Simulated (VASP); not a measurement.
# Li2HfN2 (P-3m1) in VASP: further runs

Li2HfN2 is run at these levels: PBEsol; tasks: single point.

Everything below comes from runs of VASP 6.6.1. Logs are shortened: lines on timing, memory, paths and dates and some standing lists are left out, and cuts for length are marked.

## (1) The cell of the first run

Symmetry: P-3m1, No. 164, trigonal system. The conventional cell has a = 3.237 Å, b = 3.237 Å, c = 5.424 Å, α = 90.00°, β = 90.00°, γ = 120.00°. Within 2.7 Å of Li (site symmetry 3m) lie 4 N at 2.07 to 2.15 Å and 3 Li at 2.26 Å. Hf (site symmetry -3m) has 6 N at 2.22 Å and 6 Li at 2.79 Å within 2.9 Å. Within 2.7 Å of N (site symmetry 3m) lie 4 Li at 2.07 to 2.15 Å and 3 Hf at 2.22 Å.

## (2) Single point, PBEsol

INCAR

```
SYSTEM = Li2HfN2
PREC = Accurate
ENCUT = 520
EDIFF = 1E-6
ISMEAR = 0
SIGMA = 0.05
LREAL = .False.
LASPH = .True.
NELM = 60
ALGO = Normal
ISIF = 2
LWAVE = .False.
LCHARG = .True.
GGA = PS
LELF = .True.
LVHAR = .True.
NBANDS = 21
```

KPOINTS

```
Automatic mesh
0
Gamma
  12 12 4
  0 0 0
```

POSCAR

```
Li2HfN2
1.0
    3.2371200000      0.0000000000      0.0000000000
   -1.6185600000      2.8034300000      0.0000000000
    0.0000000000      0.0000000000      5.4236000000
Li Hf N
2 1 2
Direct
    0.6666666667      0.3333333333      0.3827900000
    0.3333333333      0.6666666667      0.6172100000
    0.0000000000      0.0000000000      0.0000000000
    0.6666666667      0.3333333333      0.7793800000
    0.3333333333      0.6666666667      0.2206200000
```

Potentials or basis: VASP PAW PBE potentials, release 64 (Li_sv, Hf_pv, N).

Run with:

```bash
$ cat potpaw_PBE.64/Li_sv/POTCAR potpaw_PBE.64/Hf_pv/POTCAR potpaw_PBE.64/N/POTCAR > POTCAR
$ mpirun -np 1 vasp_std > vasp.out
```

OUTCAR:

```text
SYSTEM = Li2HfN2
   PREC = Accurate
   ENCUT = 520
   EDIFF = 1E-6
   ISMEAR = 0
   LREAL = .False.
   LASPH = .True.
   NELM = 60
   ISIF = 2
   GGA = PS

 ion  position               nearest neighbor table
   1  0.667  0.333  0.383-   5 2.07   5 2.07   5 2.07   4 2.15   2 2.26   2 2.26   2 2.26   3 2.79
                             3 2.79   3 2.79
   2  0.333  0.667  0.617-   4 2.07   4 2.07   4 2.07   5 2.15   1 2.26   1 2.26   1 2.26   3 2.79
                             3 2.79   3 2.79
   3  0.000  0.000  0.000-   4 2.22   5 2.22   4 2.22   5 2.22   4 2.22   5 2.22   1 2.79   2 2.79
                             2 2.79   1 2.79   1 2.79   2 2.79
   4  0.667  0.333  0.779-   2 2.07   2 2.07   2 2.07   1 2.15   3 2.22   3 2.22   3 2.22
   5  0.333  0.667  0.221-   1 2.07   1 2.07   1 2.07   2 2.15   3 2.22   3 2.22   3 2.22

  LATTYP: Found a hexagonal cell.
 ALAT       =     3.2371200000
 C/A-ratio  =     1.6754398972

  Lattice vectors:

 A1 = (   3.2371200000,   0.0000000000,   0.0000000000)
 A2 = (  -1.6185600000,   2.8034300000,   0.0000000000)
 A3 = (   0.0000000000,   0.0000000000,   5.4236000000)

Analysis of symmetry for initial positions (statically):
=====================================================================
 Subroutine PRICEL returns:
 Original cell was already a primitive cell.

 Routine SETGRP: Setting up the symmetry group for a
 hexagonal supercell.

 Subroutine GETGRP returns: Found 12 space group operations
 (whereof 12 operations were pure point group operations)
 out of a pool of 24 trial point group operations.

The static configuration has the point symmetry D_3d.

Analysis of symmetry for dynamics (positions and initial velocities):
=====================================================================
 Subroutine PRICEL returns:
 Original cell was already a primitive cell.

 Routine SETGRP: Setting up the symmetry group for a
 hexagonal supercell.

 Subroutine GETGRP returns: Found 12 space group operations
 (whereof 12 operations were pure point group operations)
 out of a pool of 24 trial point group operations.

The dynamic configuration has the point symmetry D_3d.

 Subroutine INISYM returns: Found 12 space group operations
 (whereof 12 operations are pure point group operations),
 and found     1 'primitive' translations

----------------------------------------------------------------------------------------

                                     Primitive cell

  volume of cell :      49.2194

  direct lattice vectors                    reciprocal lattice vectors
     3.237120000  0.000000000  0.000000000     0.308916568  0.178352946  0.000000000
    -1.618560000  2.803430000  0.000000000     0.000000000  0.356705892  0.000000000
     0.000000000  0.000000000  5.423600000     0.000000000  0.000000000  0.184379379

  length of vectors
     3.237120000  3.237121598  5.423600000     0.356706068  0.356705892  0.184379379

  position of ions in fractional coordinates (direct lattice)
     0.666666667  0.333333333  0.382790000
     0.333333333  0.666666667  0.617210000
     0.000000000  0.000000000  0.000000000
     0.666666667  0.333333333  0.779380000
     0.333333333  0.666666667  0.220620000

  ion indices of the primitive-cell ions
   primitive index   ion index
                 1           1
                 2           2
                 3           3
                 4           4
                 5           5

----------------------------------------------------------------------------------------

 KPOINTS: Automatic mesh

Automatic generation of k-mesh.
 Grid dimensions read from file:
 generate k-points for:   12   12    4

 Generating k-lattice:

  Cartesian coordinates                     Fractional coordinates (reciprocal lattice)
     0.025743047  0.014862746  0.000000000     0.083333333  0.000000000  0.000000000
     0.000000000  0.029725491  0.000000000     0.000000000  0.083333333  0.000000000
     0.000000000  0.000000000  0.046094845     0.000000000  0.000000000  0.250000000

  Length of vectors
     0.029725506  0.029725491  0.046094845

  Shift w.r.t. Gamma in fractional coordinates (k-lattice)
     0.000000000  0.000000000  0.000000000

 Subroutine IBZKPT returns following result:
 ===========================================

 Found     69 irreducible k-points:

 Following reciprocal coordinates:
            Coordinates               Weight
  0.000000  0.000000  0.000000      1.000000
  0.083333  0.000000  0.000000      6.000000
  0.166667 -0.000000  0.000000      6.000000
  0.250000 -0.000000  0.000000      6.000000
  0.333333  0.000000  0.000000      6.000000
  0.416667  0.000000  0.000000      6.000000
[... 16 lines left out ...]
  0.166667 -0.000000  0.250000      6.000000
  0.000000  0.166667  0.250000      6.000000
 [... further k-points ...]
   k-points           NKPTS =     69   k-points in BZ     NKDIM =     69   number of bands    NBANDS=     21
   number of dos      NEDOS =    301   number of ions     NIONS =      5
   total plane-waves  NPLWV =  23040
   dimension x,y,z NGX =    24 NGY =   24 NGZ =   40
   dimension x,y,z NGXF=    48 NGYF=   48 NGZF=   80
   ions per type =               2   1   2
   NGX,Y,Z   is equivalent  to a cutoff of  12.33, 12.33, 12.26 a.u.
   NGXF,Y,Z  is equivalent  to a cutoff of  24.65, 24.65, 24.52 a.u.
 SYSTEM =  Li2HfN2
   PREC   = accura    normal or accurate (medium, high low for compatibility)
   ISTART =      0    job   : 0-new  1-cont  2-samecut
   ICHARG =      2    charge: 1-file 2-atom 10-const
   ISPIN  =      1    spin polarized calculation?
   LNONCOLLINEAR =      F non collinear calculations
   LSORBIT =      F    spin-orbit coupling
   LASPH  =      T    aspherical Exc in radial PAW
   ENCUT  =  520.0 eV  38.22 Ry    6.18 a.u.   6.02  6.02 10.08*2*pi/ulx,y,z
   NELM   =     60;   NELMIN=  2; NELMDL= -5     # of ELM steps
   EDIFF  = 0.1E-05   stopping-criterion for ELM
   LREAL  =      F    real-space projection
   EDIFFG = 0.1E-04   stopping-criterion for IOM
   NSW    =      0    number of steps for IOM
   IBRION =     -1    ionic relax: 0-MD 1-quasi-New 2-CG
   NFREE  =      0    steps in history (QN), initial steepest desc. (CG)
   ISIF   =      2    stress and relaxation
   ISYM   =      2    0-nonsym 1-usesym 2-fastsym
   POTIM  = 0.5000    time-step for ionic-motion
   TEBEG  =    0.0;   TEEND  =   0.0 temperature during run
   PSTRESS=    0.0 pullay stress
   NELECT =      26.0000    total number of electrons
   NUPDOWN=      -1.0000    fix difference up-down
   EMIN   =  10.00;   EMAX   =-10.00  energy-range for DOS
   EFERMI =   0.00;   METHOD = LEGACY
   ISMEAR =     0;   SIGMA  =   0.05  broadening in eV -4-tet -1-fermi 0-gaus
   EFERMI_NEDOS =   21; number of points for ismear=-14 and -15
   IALGO  =     38    algorithm
   IMIX   =      4    mixing-type and parameters
     AMIX     =   0.40;   BMIX     =  1.00
     AMIX_MAG =   1.60;   BMIX_MAG =  1.00
  volume/ion in A,a.u.               =       9.84        66.43
  Fermi-wavevector in a.u.,A,eV,Ry     =   1.323388  2.500841 23.828646  1.751356
  Thomas-Fermi vector in A             =   2.453000
   LORBIT       =      0    0 simple, 1 ext, 2 COOP (PROOUT), +10 PAW based schemes
   GGA     = PS    functional components
   LHFCALC =     F    Hartree Fock is set to
   AEXX    =    0.0000 exact exchange contribution
   IVDW    =     0    specifies the selected vdW correction
   LEPSILON=     F    determine dielectric tensor
   LRPA    =     F    only Hartree local field effects (RPA)
 non-spin polarized calculation
 Gauss-broadening in eV      SIGMA  =   0.05
  energy-cutoff  :      520.00
  volume of cell :       49.22
 maximum number of plane-waves:      1350
   NGX = 13   NGY = 13   NGZ = 21

 number of electron      26.0000013 magnetization

 Free energy of the ion-electron system (eV)
  ---------------------------------------------------
  ext. energy  EPLUGINS =         0.00000000
  ---------------------------------------------------
  free energy    TOTEN  =       -38.12076515 eV

  energy without entropy =      -38.12076515  energy(sigma->0) =      -38.12076515

 E-fermi :   4.5455     XC(G=0): -11.2646

 val. band max:        4.2253782969   @ k =   0.0000   0.0000   0.0000
 cond. band min:       6.0787897846   @ k =   0.5000  -0.0000   0.5000
 fundamental gap:      1.8534114877
 Fermi energy:         4.5454708430

 k-point     1 :       0.0000    0.0000    0.0000
  band No.  band energies     occupation
      1     -39.5127      2.00000
      2     -39.3093      2.00000
      3     -25.5094      2.00000
      4     -25.0938      2.00000
      5     -25.0938      2.00000
      6      -9.7963      2.00000
[... 13 lines left out ...]
     20      11.9250      0.00000
     21      13.2205      0.00000

 k-point     2 :       0.0833    0.0000    0.0000
  band No.  band energies     occupation
      1     -39.5090      2.00000
      2     -39.3117      2.00000
      3     -25.5004      2.00000
      4     -25.1401      2.00000
      5     -25.1035      2.00000
      6      -9.6871      2.00000
[... 13 lines left out ...]
     20      12.5554      0.00000
     21      13.1862      0.00000

 k-point     3 :       0.1667   -0.0000    0.0000
  band No.  band energies     occupation
      1     -39.4983      2.00000
      2     -39.3189      2.00000
      3     -25.4759      2.00000
      4     -25.2642      2.00000
      5     -25.1295      2.00000
      6      -9.3898      2.00000
[... 13 lines left out ...]
     20      12.9753      0.00000
     21      13.8599      0.00000
[... 457 lines left out ...]
 k-point    23 :       0.1667   -0.0000    0.2500
  band No.  band energies     occupation
      1     -39.4985      2.00000
      2     -39.3187      2.00000
      3     -25.4758      2.00000
      4     -25.2642      2.00000
      5     -25.1295      2.00000
      6      -9.3585      2.00000
[... 13 lines left out ...]
     20      13.0492      0.00000
     21      13.4584      0.00000

 k-point    24 :       0.0000    0.1667    0.2500
  band No.  band energies     occupation
      1     -39.4985      2.00000
      2     -39.3187      2.00000
      3     -25.4758      2.00000
      4     -25.2642      2.00000
      5     -25.1295      2.00000
      6      -9.3624      2.00000
[... 13 lines left out ...]
     20      12.3198      0.00000
     21      13.7222      0.00000

 [... further k-points ...]

------------------------ aborting loop because EDIFF is reached ----------------------------------------

  FORCE on cell =-STRESS in cart. coord.  units (eV):
  Direction    XX          YY          ZZ          XY          YZ          ZX
  --------------------------------------------------------------------------------------
  -------------------------------------------------------------------------------------
  Total       -0.6973035     -0.6973044     -0.4066051      0.0000000     -0.0000000     -0.0000000
  in kB      -22.6984519    -22.6984818    -13.2357086      0.0000000     -0.0000000     -0.0000000
  external PRESSURE =     -19.5442141 kB  Pullay stress =       0.0000000 kB

 VOLUME and BASIS-vectors are now :
 -----------------------------------------------------------------------------
  energy-cutoff  :      520.00
  volume of cell :       49.22
      direct lattice vectors                 reciprocal lattice vectors
     3.237120000  0.000000000  0.000000000     0.308916568  0.178352946  0.000000000
    -1.618560000  2.803430000  0.000000000     0.000000000  0.356705892  0.000000000
     0.000000000  0.000000000  5.423600000     0.000000000  0.000000000  0.184379379

 POSITION                                       TOTAL-FORCE (eV/Angst)
 -----------------------------------------------------------------------------------
      1.61856      0.93448      2.07610         0.000000      0.000000     -0.038160
     -0.00000      1.86895      3.34750        -0.000000      0.000000      0.038160
      0.00000      0.00000      0.00000         0.000000      0.000000      0.000000
      1.61856      0.93448      4.22705        -0.000000      0.000000      0.085985
     -0.00000      1.86895      1.19655        -0.000000     -0.000000     -0.085985
 -----------------------------------------------------------------------------------
    total drift:                                0.000000      0.000000      0.000000

  FREE ENERGIE OF THE ION-ELECTRON SYSTEM (eV)
  ---------------------------------------------------
  free  energy   TOTEN  =       -38.1207651500 eV

  energy  without entropy=      -38.1207651500  energy(sigma->0) =      -38.12076515
```

Wall time 61 s (1 thread of Intel Xeon Platinum 8375C at 2.90GHz (Ice Lake), shared host); peak memory 0.2 GiB.

What came out:

* Free energy: -38.1208 eV
* Largest force: 0.086 eV/Å
* Band gap on the k mesh: 1.85 eV, indirect (least direct gap 2.66 eV)

Forces on the atoms (eV/Å):
```
Li   0.000  0.000 -0.038
Li   0.000  0.000  0.038
Hf   0.000  0.000  0.000
N    0.000  0.000  0.086
N    0.000  0.000 -0.086
```

Caveat: the cutoff is under 1.25 times the usual one of these potentials, so pressure, stress and relaxed cells hold a basis-set (Pulay) error; the PAW data sets were made with another functional, which shifts forces and pressure a little; spin-orbit coupling is left out, which moves the levels of the heavy elements. As with any semilocal functional, this PBEsol gap is likely too small.

## (3) Single point, PBEsol

This run uses another cell than the first one, of 10.04 Å³/atom, 1.020 times its volume.

INCAR

```
PREC     = Accurate       # precision mode
ENCUT    = 520            # plane-wave cutoff, eV
EDIFF    = 1E-6           # SCF threshold, eV
ISMEAR   = 0              # smearing method
SIGMA    = 0.05           # smearing width, eV
LREAL    = False          # projectors in reciprocal space
LASPH    = True           # aspherical terms in the spheres
NELM     = 80             # most SCF steps
ALGO     = Normal         # electronic algorithm
ISIF     = 2              # what is computed and relaxed
LWAVE    = False          # write WAVECAR
LCHARG   = True           # write CHGCAR
GGA      = PS             # functional
LELF     = True           # ELF
LVHAR    = True         
NBANDS   = 21             # bands
```

KPOINTS

```
regular mesh
0
Gamma
  12 12 4
```

Edit POSCAR of step 2 so:

```diff
@@ -2,4 +2,4 @@
 1.0
-    3.2371200000      0.0000000000      0.0000000000
-   -1.6185600000      2.8034300000      0.0000000000
+    3.2694912000      0.0000000000      0.0000000000
+   -1.6347456000      2.8314643000      0.0000000000
     0.0000000000      0.0000000000      5.4236000000
```

Potentials or basis: VASP PAW PBE potentials, release 64 (Li_sv, Hf_pv, N).

Run with:

```bash
$ cat potpaw_PBE.64/Li_sv/POTCAR potpaw_PBE.64/Hf_pv/POTCAR potpaw_PBE.64/N/POTCAR > POTCAR
$ mpirun -np 1 vasp_std > vasp.out
```

Wall time 60 s (1 thread of Intel Xeon Platinum 8375C at 2.90GHz (Ice Lake), shared host); peak memory 0.21 GiB.

It converged, with:

* Free energy: -38.0938 eV
* Largest force: 0.219 eV/Å
* Band gap on the k mesh: 1.88 eV, indirect (least direct gap 2.69 eV)

Forces in eV/Å, atoms in the order of the input:
```
Li   0.000  0.000 -0.037
Li   0.000  0.000  0.037
Hf   0.000  0.000  0.000
N    0.000  0.000  0.219
N    0.000  0.000 -0.219
```

Levels at points of the mesh, in eV from the valence-band top:
```
           k point  band 10  band 11  band 12  band 13  band 14  band 15  band 16  band 17
(0.00, 0.00, 0.00)    -2.81    -0.36     0.00     0.00     3.42     3.42     3.87     4.53
(0.50, 0.00, 0.00)    -2.61    -2.47    -1.37    -1.22     2.04     5.55     6.02     6.82
(0.00, 0.00, 0.50)    -2.74    -2.01    -0.20    -0.20     3.32     3.32     4.25     6.37
(0.50, 0.00, 0.50)    -2.74    -2.60    -0.84    -0.81     1.88     4.43     5.78     6.00
```

Caveat: the cutoff is under 1.25 times the usual one of these potentials, so pressure, stress and relaxed cells hold a basis-set (Pulay) error; the PAW data sets were made with another functional, which shifts forces and pressure a little; spin-orbit coupling is left out, which moves the levels of the heavy elements. A k mesh can miss the band edges.

## (4) Single point, PBEsol

This run uses another cell than the first one, of 10.24 Å³/atom, 1.040 times its volume.

INCAR

```
PREC = Accurate
ENCUT = 520
EDIFF = 1E-6
ISMEAR = 0
SIGMA = 0.05
LREAL = F
LASPH = T
NELM = 80
ALGO = Normal
ISIF = 2
LWAVE = F
LCHARG = F
GGA = PS
NBANDS = 21
```

KPOINTS

```
Automatic mesh
0
Gamma
  12 12 4
```

Edit POSCAR of step 3 so:

```diff
@@ -2,4 +2,4 @@
 1.0
-    3.2694912000      0.0000000000      0.0000000000
-   -1.6347456000      2.8314643000      0.0000000000
+    3.3018624000      0.0000000000      0.0000000000
+   -1.6509312000      2.8594986000      0.0000000000
     0.0000000000      0.0000000000      5.4236000000
```

Run with:

```bash
$ cat potpaw_PBE.64/Li_sv/POTCAR potpaw_PBE.64/Hf_pv/POTCAR potpaw_PBE.64/N/POTCAR > POTCAR
$ mpirun -np 1 vasp_std > vasp.out
```

Wall time 81 s (1 thread of Intel Xeon Platinum 8375C at 2.90GHz (Ice Lake), shared host); peak memory 0.23 GiB.

It converged, with:

- Free energy: -38.0398 eV
- Largest force: 0.341 eV/Å
- Band gap on the k mesh: 1.90 eV, indirect (least direct gap 2.70 eV)

Forces in eV/Å, atoms in the order of the input:
```
Li   0.000  0.000 -0.034
Li   0.000  0.000  0.034
Hf   0.000  0.000  0.000
N    0.000  0.000  0.341
N    0.000  0.000 -0.341
```

Levels at points of the mesh, in eV from the valence-band top:
```tsv
k point	band 9	band 10	band 11	band 12	band 13	band 14	band 15	band 16	band 17	band 18
(0.00, 0.00, 0.00)	-2.78	-2.78	-0.31	0.00	0.00	3.35	3.35	3.77	4.50	7.24
(0.50, 0.00, 0.00)	-2.87	-2.58	-2.41	-1.34	-1.23	2.04	5.39	5.84	6.80	8.13
(0.00, 0.00, 0.50)	-2.70	-2.70	-1.95	-0.20	-0.20	3.25	3.25	4.12	6.36	6.77
(0.50, 0.00, 0.50)	-3.13	-2.69	-2.49	-0.82	-0.80	1.90	4.41	5.59	5.81	7.87
```

Caveat: the cutoff is under 1.25 times the usual one of these potentials, so pressure, stress and relaxed cells hold a basis-set (Pulay) error; the PAW data sets were made with another functional, which shifts forces and pressure a little; spin-orbit coupling is left out, which moves the levels of the heavy elements. A k mesh can miss the band edges.

## (5) Summary

| cell | gap on the mesh (eV) | largest force (eV/Å) |
| --- | --- | --- |
| a = 3.237, b = 3.237, c = 5.424 Å, angles 90.0, 90.0, 120.0°, 5 atoms | 1.85 | 0.09 |
| a = 3.269, b = 3.269, c = 5.424 Å, angles 90.0, 90.0, 120.0°, 5 atoms | 1.88 | 0.22 |
| a = 3.302, b = 3.302, c = 5.424 Å, angles 90.0, 90.0, 120.0°, 5 atoms | 1.90 | 0.34 |

Alike in all rows: task single point; level PBEsol; potentials or basis VASP PAW PBE potentials, release 64 (Li_sv, Hf_pv, N); no spin polarisation; k mesh 12 × 12 × 4; cutoff (eV) 520; smearing gaussian 0.05 eV.

Caveats: the cutoff is under 1.25 times the usual one of these potentials, so pressure, stress and relaxed cells hold a basis-set (Pulay) error; the PAW data sets were made with another functional, which shifts forces and pressure a little; spin-orbit coupling is left out, which moves the levels of the heavy elements.

Total energies depend on the potentials used, so only differences within one code and one set of settings carry meaning.
